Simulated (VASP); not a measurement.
# In15H2O24 (a cell with a defect) in VASP: single point with PBE

Aim: the single point of In15H2O24 (a cell with a defect) with PBE.

Program: VASP 6.6.1. These are calculated values, not measurements. Logs are shortened: lines on timing, memory, paths and dates and some standing lists are left out, and cuts for length are marked.

## 1. The cell of the first run

The cell holds a defect, 41 atoms: a = 8.910 Å, b = 8.910 Å, c = 8.910 Å, α = 109.47°, β = 109.47°, γ = 109.47°.

## 2. Single point, PBE, collinear spin

The input, INCAR:

```
SYSTEM = In15H2O24
PREC = Accurate
ENCUT = 520
EDIFF = 1E-6
ISMEAR = 0
SIGMA = 0.01
LREAL = Auto
LASPH = .TRUE.
NELM = 200
ALGO = Normal
ISIF = 2
LWAVE = .FALSE.
LCHARG = .TRUE.
ISPIN = 2
MAGMOM = 0 0 0 0 0 0 0 0 0 0.01 0 0 0 0 0 0 0 0.04 0.09 0.36 0.06 0.2 0.03 0.02 0.09 0.04 0.08 0.02 0.01 0.03 0.01 0.14 0.11 0.02 0.09 0.06 0.01 0.25 0.34 0 0
LORBIT = 11
NUPDOWN = 2.0
GGA = PE
LELF = .TRUE.
LVHAR = .TRUE.
NELECT = 340.0
NBANDS = 200
GGA_COMPAT = .FALSE.
```

The input, KPOINTS:

```
Automatic mesh
0
Gamma
  1 1 1
  0.25 0.25 0.25
```

The input, POSCAR:

```
In15H2O24
1.0
   -5.1442825100      5.1442825100      5.1442825100
    5.1442825100     -5.1442825100      5.1442825100
    5.1442825100      5.1442825100     -5.1442825100
In O H
15 24 2
Direct
    0.2830793435      0.5305444329      0.7483754162
    0.7080802439      0.4597542093      0.2355752747
    0.0024623799      0.5014203653     -0.0015343842
   -0.0015316699     -0.0026978603      0.4990420634
    0.7519149103      0.2751081435      0.5287720677
    0.2379791992      0.7154715078      0.4628114415
    0.7895950948      0.0371697561      0.7548540626
    0.2198106494      0.9687217796      0.2513167658
    0.5288202848      0.7419324250      0.2768625205
    0.7510690832      0.7821946271      0.0307157176
    0.5022300642      0.0000679540     -0.0017788900
    0.2515069747      0.2173363432      0.9645695169
    0.4671993119      0.2549427045      0.7131968506
    0.9669300666      0.2485828524      0.2161355253
    0.0388802745      0.7540804626      0.7898122501
    0.5299562730      0.7751674330      0.5503731872
    0.7769291074      0.5422349280      0.5304856076
    0.5052498541      0.2284362700      0.9536166284
    0.7739433874      0.7277465668      0.2612207288
    0.2112475152      0.4638228465      0.4680059587
    0.2763659394      0.0106000066      0.0460725469
    0.4607568801      0.4669629091      0.2126944168
    0.9592227396      0.7295184735      0.9926102081
    0.7353220529      0.2279106648      0.2692315793
    0.9576405743      0.5060273313      0.2295782647
    0.2336441493      0.9634082504      0.5061873495
    0.0469810193      0.2758661598      0.0101072071
    0.0334735937      0.4915005073      0.7601854944
    0.7307184729      0.9917242401      0.9555699812
    0.2720325527      0.7340300871      0.2296666106
    0.9909865278      0.9538057627      0.7294076398
    0.7314166516      0.2635543915      0.7718800091
    0.2627519616      0.7735550987      0.7292502815
    0.2229593298      0.2670340831      0.7307541562
    0.4918768323      0.7646247881      0.0339114381
    0.0083463888      0.0430469941      0.2715756143
    0.7577741445      0.0245490468      0.4905667980
    0.5402869093      0.5367598880      0.7760474866
    0.4749668633      0.2146985623      0.4603891921
    0.5207553658      0.6747966791      0.5765992815
    0.6654427029      0.5373713286      0.5299571348
```

Potentials or basis: VASP PAW PBE potentials, release 64 (In_d, O, H).

Command:

```bash
cat potpaw_PBE.64/In_d/POTCAR potpaw_PBE.64/O/POTCAR potpaw_PBE.64/H/POTCAR > POTCAR
mpirun -np 1 vasp_std > vasp.out
```

OUTCAR:

```text
SYSTEM = In15H2O24
   PREC = Accurate
   ENCUT = 520
   EDIFF = 1E-6
   ISMEAR = 0
   LREAL = Auto
   LASPH = .TRUE.
   NELM = 200
   ISIF = 2
   ISPIN = 2
   LORBIT = 11
   NUPDOWN = 2.0
   GGA = PE
   NELECT = 340.0

 ion  position               nearest neighbor table
   1  0.283  0.531  0.748-  34 2.16  20 2.17  28 2.18  38 2.20  35 2.24  33 2.29  13 3.37  11 3.42
                            10 3.43  15 3.43   6 3.45   3 3.87   9 3.87  12 3.87   5 3.88   4 3.89
   2  0.708  0.460  0.236-  25 2.14  22 2.17  19 2.17  18 2.21  24 2.26  17 2.27  12 3.34  11 3.35
                             9 3.39  14 3.44   5 3.51  13 3.83  10 3.87   6 3.87   3 3.88   4 3.92
   3  0.002  0.501  0.998-  30 2.20  27 2.20  23 2.20  28 2.21  32 2.21  25 2.21  15 3.37   6 3.38
                             7 3.39   8 3.41   5 3.42  14 3.43   9 3.84   1 3.87  10 3.88   2 3.88
   4  0.998  0.997  0.499-  34 2.18  26 2.20  19 2.20  37 2.22  36 2.22  31 2.23   7 3.39  12 3.40
                            10 3.42   8 3.42  13 3.42   9 3.43   6 3.80   5 3.82   1 3.89  14 3.89
   5  0.752  0.275  0.529-  24 2.15  39 2.15  37 2.16  28 2.22  32 2.27  17 2.31   7 3.40   3 3.42
                            13 3.44   2 3.51  15 3.51   4 3.82  14 3.86  11 3.86   1 3.88   8 3.89
   6  0.238  0.715  0.463-  26 2.13  33 2.17  20 2.19  25 2.21  30 2.25  16 2.26   3 3.38   8 3.40
                            14 3.41   1 3.45   9 3.50   4 3.80  15 3.87   2 3.87  11 3.90  13 3.94
   7  0.790  0.037  0.755-  29 2.15  31 2.21  16 2.21  32 2.21  37 2.24  27 2.24   3 3.39  14 3.39
                            12 3.39   4 3.39   5 3.40   9 3.51  11 3.87  10 3.88  15 3.90  13 3.95
   8  0.220  0.969  0.251-  39 2.14  21 2.16  36 2.24  26 2.25  30 2.25  23 2.26  15 3.38  13 3.39
                             6 3.40   3 3.41   4 3.42  10 3.43   5 3.89  14 3.90  11 3.90   9 3.91
   9  0.529  0.742  0.277-  22 2.13  30 2.16  35 2.17  37 2.22  19 2.28  16 2.35   2 3.39   4 3.43
[... 22 lines left out ...]
  25  0.958  0.506  0.230-   2 2.14   6 2.21   3 2.21  14 2.29
  26  0.234  0.963  0.506-   6 2.13   4 2.20   8 2.25  13 2.26
  27  0.047  0.276  0.010-  12 2.18   3 2.20  14 2.23   7 2.24
  28  0.033  0.492  0.760-   1 2.18   3 2.21   5 2.22  15 2.25
  29  0.731  0.992  0.956-   7 2.15  11 2.21  10 2.22  14 2.25
  30  0.272  0.734  0.230-   9 2.16   3 2.20   6 2.25   8 2.25
  31  0.991  0.954  0.729-  15 2.15   7 2.21   4 2.23  12 2.27
  32  0.731  0.264  0.772-  13 2.20   3 2.21   7 2.21   5 2.27
  33  0.263  0.774  0.729-   6 2.17  15 2.20  11 2.21   1 2.29
  34  0.223  0.267  0.731-   1 2.16   4 2.18  12 2.22  13 2.27
  35  0.492  0.765  0.034-   9 2.17  11 2.20   1 2.24  10 2.27
  36  0.008  0.043  0.272-  14 2.16   4 2.22   8 2.24  10 2.26
  37  0.758  0.025  0.491-   5 2.16   4 2.22   9 2.22   7 2.24
  38  0.540  0.537  0.776-  10 2.14  13 2.18   1 2.20
  39  0.475  0.215  0.460-   8 2.14   5 2.15  13 2.19
  40  0.521  0.675  0.577-  16 0.98
  41  0.665  0.537  0.530-  17 0.98

  LATTYP: Found a body centered cubic cell.
 ALAT       =    10.2885650200

  Lattice vectors:

 A1 = (  -5.1442825100,   5.1442825100,   5.1442825100)
 A2 = (   5.1442825100,  -5.1442825100,   5.1442825100)
 A3 = (   5.1442825100,   5.1442825100,  -5.1442825100)

Analysis of symmetry for initial positions (statically):
=====================================================================
 Subroutine PRICEL returns:
 Original cell was already a primitive cell.

 Routine SETGRP: Setting up the symmetry group for a
 body centered cubic supercell.

 Subroutine GETGRP returns: Found  1 space group operations
 (whereof  1 operations were pure point group operations)
 out of a pool of 48 trial point group operations.

The static configuration has the point symmetry C_1 .

Analysis of symmetry for dynamics (positions and initial velocities):
=====================================================================
 Subroutine PRICEL returns:
 Original cell was already a primitive cell.

 Routine SETGRP: Setting up the symmetry group for a
 body centered cubic supercell.

 Subroutine GETGRP returns: Found  1 space group operations
 (whereof  1 operations were pure point group operations)
 out of a pool of 48 trial point group operations.

The dynamic configuration has the point symmetry C_1 .

Analysis of structural, dynamic, and magnetic symmetry:
=====================================================================
 Subroutine PRICEL returns:
 Original cell was already a primitive cell.

 Routine SETGRP: Setting up the symmetry group for a
 body centered cubic supercell.

 Subroutine GETGRP returns: Found  1 space group operations
 (whereof  1 operations were pure point group operations)
 out of a pool of 48 trial point group operations.
[... 149 lines left out ...]
   ISPIN  =      2    spin polarized calculation?
   LNONCOLLINEAR =      F non collinear calculations
   LSORBIT =      F    spin-orbit coupling
   LASPH  =      T    aspherical Exc in radial PAW
   ENCUT  =  520.0 eV  38.22 Ry    6.18 a.u.  16.57 16.57 16.57*2*pi/ulx,y,z
   NELM   =    200;   NELMIN=  2; NELMDL= -5     # of ELM steps
   EDIFF  = 0.1E-05   stopping-criterion for ELM
   LREAL  =      T    real-space projection
   EDIFFG = 0.1E-04   stopping-criterion for IOM
   NSW    =      0    number of steps for IOM
   IBRION =     -1    ionic relax: 0-MD 1-quasi-New 2-CG
   NFREE  =      0    steps in history (QN), initial steepest desc. (CG)
   ISIF   =      2    stress and relaxation
   ISYM   =      2    0-nonsym 1-usesym 2-fastsym
   POTIM  = 0.5000    time-step for ionic-motion
   TEBEG  =    0.0;   TEEND  =   0.0 temperature during run
   PSTRESS=    0.0 pullay stress
   NELECT =     340.0000    total number of electrons
   NUPDOWN=       2.0000    fix difference up-down
   EMIN   =  10.00;   EMAX   =-10.00  energy-range for DOS
   EFERMI =   0.00;   METHOD = LEGACY
   ISMEAR =     0;   SIGMA  =   0.01  broadening in eV -4-tet -1-fermi 0-gaus
   EFERMI_NEDOS =   21; number of points for ismear=-14 and -15
   IALGO  =     38    algorithm
   IMIX   =      4    mixing-type and parameters
     AMIX     =   0.40;   BMIX     =  1.00
     AMIX_MAG =   1.60;   BMIX_MAG =  1.00
  volume/ion in A,a.u.               =      13.28        89.63
  Fermi-wavevector in a.u.,A,eV,Ry     =   1.399232  2.644165 26.638161  1.957850
  Thomas-Fermi vector in A             =   2.522312
   LORBIT       =     11    0 simple, 1 ext, 2 COOP (PROOUT), +10 PAW based schemes
   GGA     = PE    functional components
   LHFCALC =     F    Hartree Fock is set to
   AEXX    =    0.0000 exact exchange contribution
   IVDW    =     0    specifies the selected vdW correction
   LEPSILON=     F    determine dielectric tensor
   LRPA    =     F    only Hartree local field effects (RPA)
 spin polarized calculation
 Gauss-broadening in eV      SIGMA  =   0.01
  energy-cutoff  :      520.00
  volume of cell :      544.55
 maximum number of plane-waves:     14672
 NGX is ok and might be reduce to    70
   NGX = 33   NGY = 33   NGZ = 33

 number of electron     340.0000013 magnetization       2.0000001

 Free energy of the ion-electron system (eV)
  ---------------------------------------------------
  ext. energy  EPLUGINS =         0.00000000
  ---------------------------------------------------
  free energy    TOTEN  =      -228.96675947 eV

  energy without entropy =     -228.96594041  energy(sigma->0) =     -228.96634994

 E-fermi :   4.5177     XC(G=0): -10.5346

 val. band max:        4.5038223253   @ k =   0.2500   0.2500   0.2500
 cond. band min:       4.5316058970   @ k =   0.2500   0.2500   0.2500
 fundamental gap:      0.0277835717
 Fermi energy:         4.4140477052

 spin component 1

 k-point     1 :       0.2500    0.2500    0.2500
  band No.  band energies     occupation
      1     -14.2115      1.00000
      2     -14.1074      1.00000
      3     -12.8571      1.00000
      4     -12.8215      1.00000
      5     -12.8077      1.00000
      6     -12.6498      1.00000
[... 174 lines left out ...]
    181      10.2836      0.00000
    182      10.3069      0.00000
 Fermi energy:         4.5177141111

 spin component 2

 k-point     1 :       0.2500    0.2500    0.2500
  band No.  band energies     occupation
      1     -14.2056      1.00000
      2     -14.1020      1.00000
      3     -12.7706      1.00000
      4     -12.7200      1.00000
      5     -12.7061      1.00000
      6     -12.5124      1.00000
[... 174 lines left out ...]
    181      10.3277      0.00000
    182      10.3572      0.00000
 [bands above 182 left out]

------------------------ aborting loop because EDIFF is reached ----------------------------------------

  FORCE on cell =-STRESS in cart. coord.  units (eV):
  Direction    XX          YY          ZZ          XY          YZ          ZX
  --------------------------------------------------------------------------------------
  -------------------------------------------------------------------------------------
  Total       -5.1488469     -6.9997326     -7.3708094     -0.1024524      0.5120380      0.1579658
  in kB      -15.1490758    -20.5948015    -21.6865935     -0.3014382      1.5065319      0.4647711
  external PRESSURE =     -19.1434902 kB  Pullay stress =       0.0000000 kB

 VOLUME and BASIS-vectors are now :
 -----------------------------------------------------------------------------
  energy-cutoff  :      520.00
  volume of cell :      544.55
      direct lattice vectors                 reciprocal lattice vectors
    -5.144282510  5.144282510  5.144282510     0.000000000  0.097195284  0.097195284
     5.144282510 -5.144282510  5.144282510     0.097195284  0.000000000  0.097195284
     5.144282510  5.144282510 -5.144282510     0.097195284  0.097195284  0.000000000

 POSITION                                       TOTAL-FORCE (eV/Angst)
 -----------------------------------------------------------------------------------
      5.12288      2.57682      0.33566         0.017494      0.025314      0.001323
     -0.06559      2.48933      4.79580         0.002041      0.031932      0.001058
      7.70317      2.56961     -2.54427         0.004330      0.003375     -0.003658
      2.56121      2.57321      7.69959        -0.013049      0.004981     -0.007904
      0.26732      5.17298      2.56314        -0.002195      0.003897      0.028864
      4.83719     -0.07552      2.52399        -0.000753     -0.000249      0.023992
[... 33 lines left out ...]
      3.75862      2.17376      3.18407        -0.014893      0.033650     -0.052748
      2.06741      3.38508      3.46137         0.046300     -0.048789     -0.056404
 -----------------------------------------------------------------------------------
    total drift:                               -0.013103      0.001727     -0.008581

  FREE ENERGIE OF THE ION-ELECTRON SYSTEM (eV)
  ---------------------------------------------------
  free  energy   TOTEN  =      -228.9667594748 eV

  energy  without entropy=     -228.9659404140  energy(sigma->0) =     -228.96634994

 total charge

# of ion       s       p       d       tot
------------------------------------------
    1        0.631   0.614  10.042  11.286
    2        0.635   0.617  10.037  11.290
    3        0.631   0.607  10.042  11.280
    4        0.631   0.604  10.042  11.277
    5        0.630   0.610  10.038  11.278
    6        0.635   0.619  10.039  11.293
[... 33 lines left out ...]
   40        0.599   0.120   0.000   0.719
   41        0.604   0.122   0.000   0.725
--------------------------------------------------
tot         48.330  91.298 150.572 290.200

 magnetization (x)

# of ion       s       p       d       tot
------------------------------------------
    1       -0.005  -0.005   0.001  -0.009
    2       -0.005  -0.004   0.008  -0.002
    3       -0.003  -0.003   0.004  -0.001
    4       -0.002  -0.001   0.002  -0.001
    5       -0.004  -0.004   0.002  -0.005
    6       -0.007  -0.005   0.008  -0.004
[... 33 lines left out ...]
   40       -0.000  -0.000   0.000  -0.000
   41       -0.000  -0.000   0.000  -0.000
--------------------------------------------------
tot         -0.044   1.656   0.060   1.673
```

It took 41 min on 1 thread of AMD EPYC 7R13, shared host; peak memory 1 GiB.

What came out:

- Free energy: -228.9668 eV
- Largest force: 0.088 eV/Å
- Net moment: 2.00 μB per cell
- Site moments: In -0.01, -0.00 (each value once); O +0.00, +0.03, +0.08, +0.29, +0.05, +0.17, +0.02, +0.04, +0.06, +0.01, +0.11, +0.09, +0.20, +0.28 (each value once); H -0.00 μB
- Valence electrons inside the program's atomic spheres: In 11.29, 11.28, 11.27 (each value once); O 5.10, 5.11, 4.99, 4.97, 4.92, 4.98, 4.95, 4.96, 4.93 (each value once); H 0.72

Forces on the atoms (eV/Å):
```
In   0.017  0.025  0.001
In   0.002  0.032  0.001
In   0.004  0.003 -0.004
In  -0.013  0.005 -0.008
In  -0.002  0.004  0.029
In  -0.001  0.000  0.024
In  -0.003 -0.022 -0.008
In   0.002 -0.003 -0.002
In   0.044 -0.006  0.008
In   0.004 -0.001 -0.005
In  -0.007  0.001  0.003
In  -0.005  0.000 -0.020
In   0.001  0.000 -0.003
In  -0.019 -0.018  0.006
In  -0.016 -0.010 -0.016
O    0.001 -0.017  0.031
O   -0.037  0.038  0.048
O   -0.011 -0.001  0.003
O   -0.009 -0.006  0.003
O   -0.012  0.014  0.006
O    0.019  0.000  0.015
O    0.025  0.011 -0.025
O   -0.005 -0.004 -0.001
O    0.009  0.013 -0.002
O   -0.002 -0.004  0.004
O    0.010  0.008  0.000
O    0.005  0.015  0.005
O   -0.010 -0.004 -0.009
O    0.000  0.001 -0.008
O   -0.003  0.003  0.006
O   -0.003 -0.003  0.003
O    0.007 -0.008 -0.017
O   -0.009 -0.010 -0.003
O    0.014 -0.007 -0.001
O    0.007 -0.011 -0.003
O    0.006  0.010  0.009
O   -0.012 -0.004  0.001
O   -0.024 -0.012  0.023
O   -0.006 -0.020  0.014
H   -0.015  0.034 -0.053
H    0.046 -0.049 -0.056
```

Caveat: the k points lie up to 0.86 Å⁻¹ apart; the cell carries a net charge on a neutralising background, which shifts energy and pressure; the cell is charged against a uniform background, so pressure and absolute levels hang on convention; spin-orbit coupling is left out, which moves the levels of the heavy elements; the total moment is fixed, so each spin has its own Fermi level.
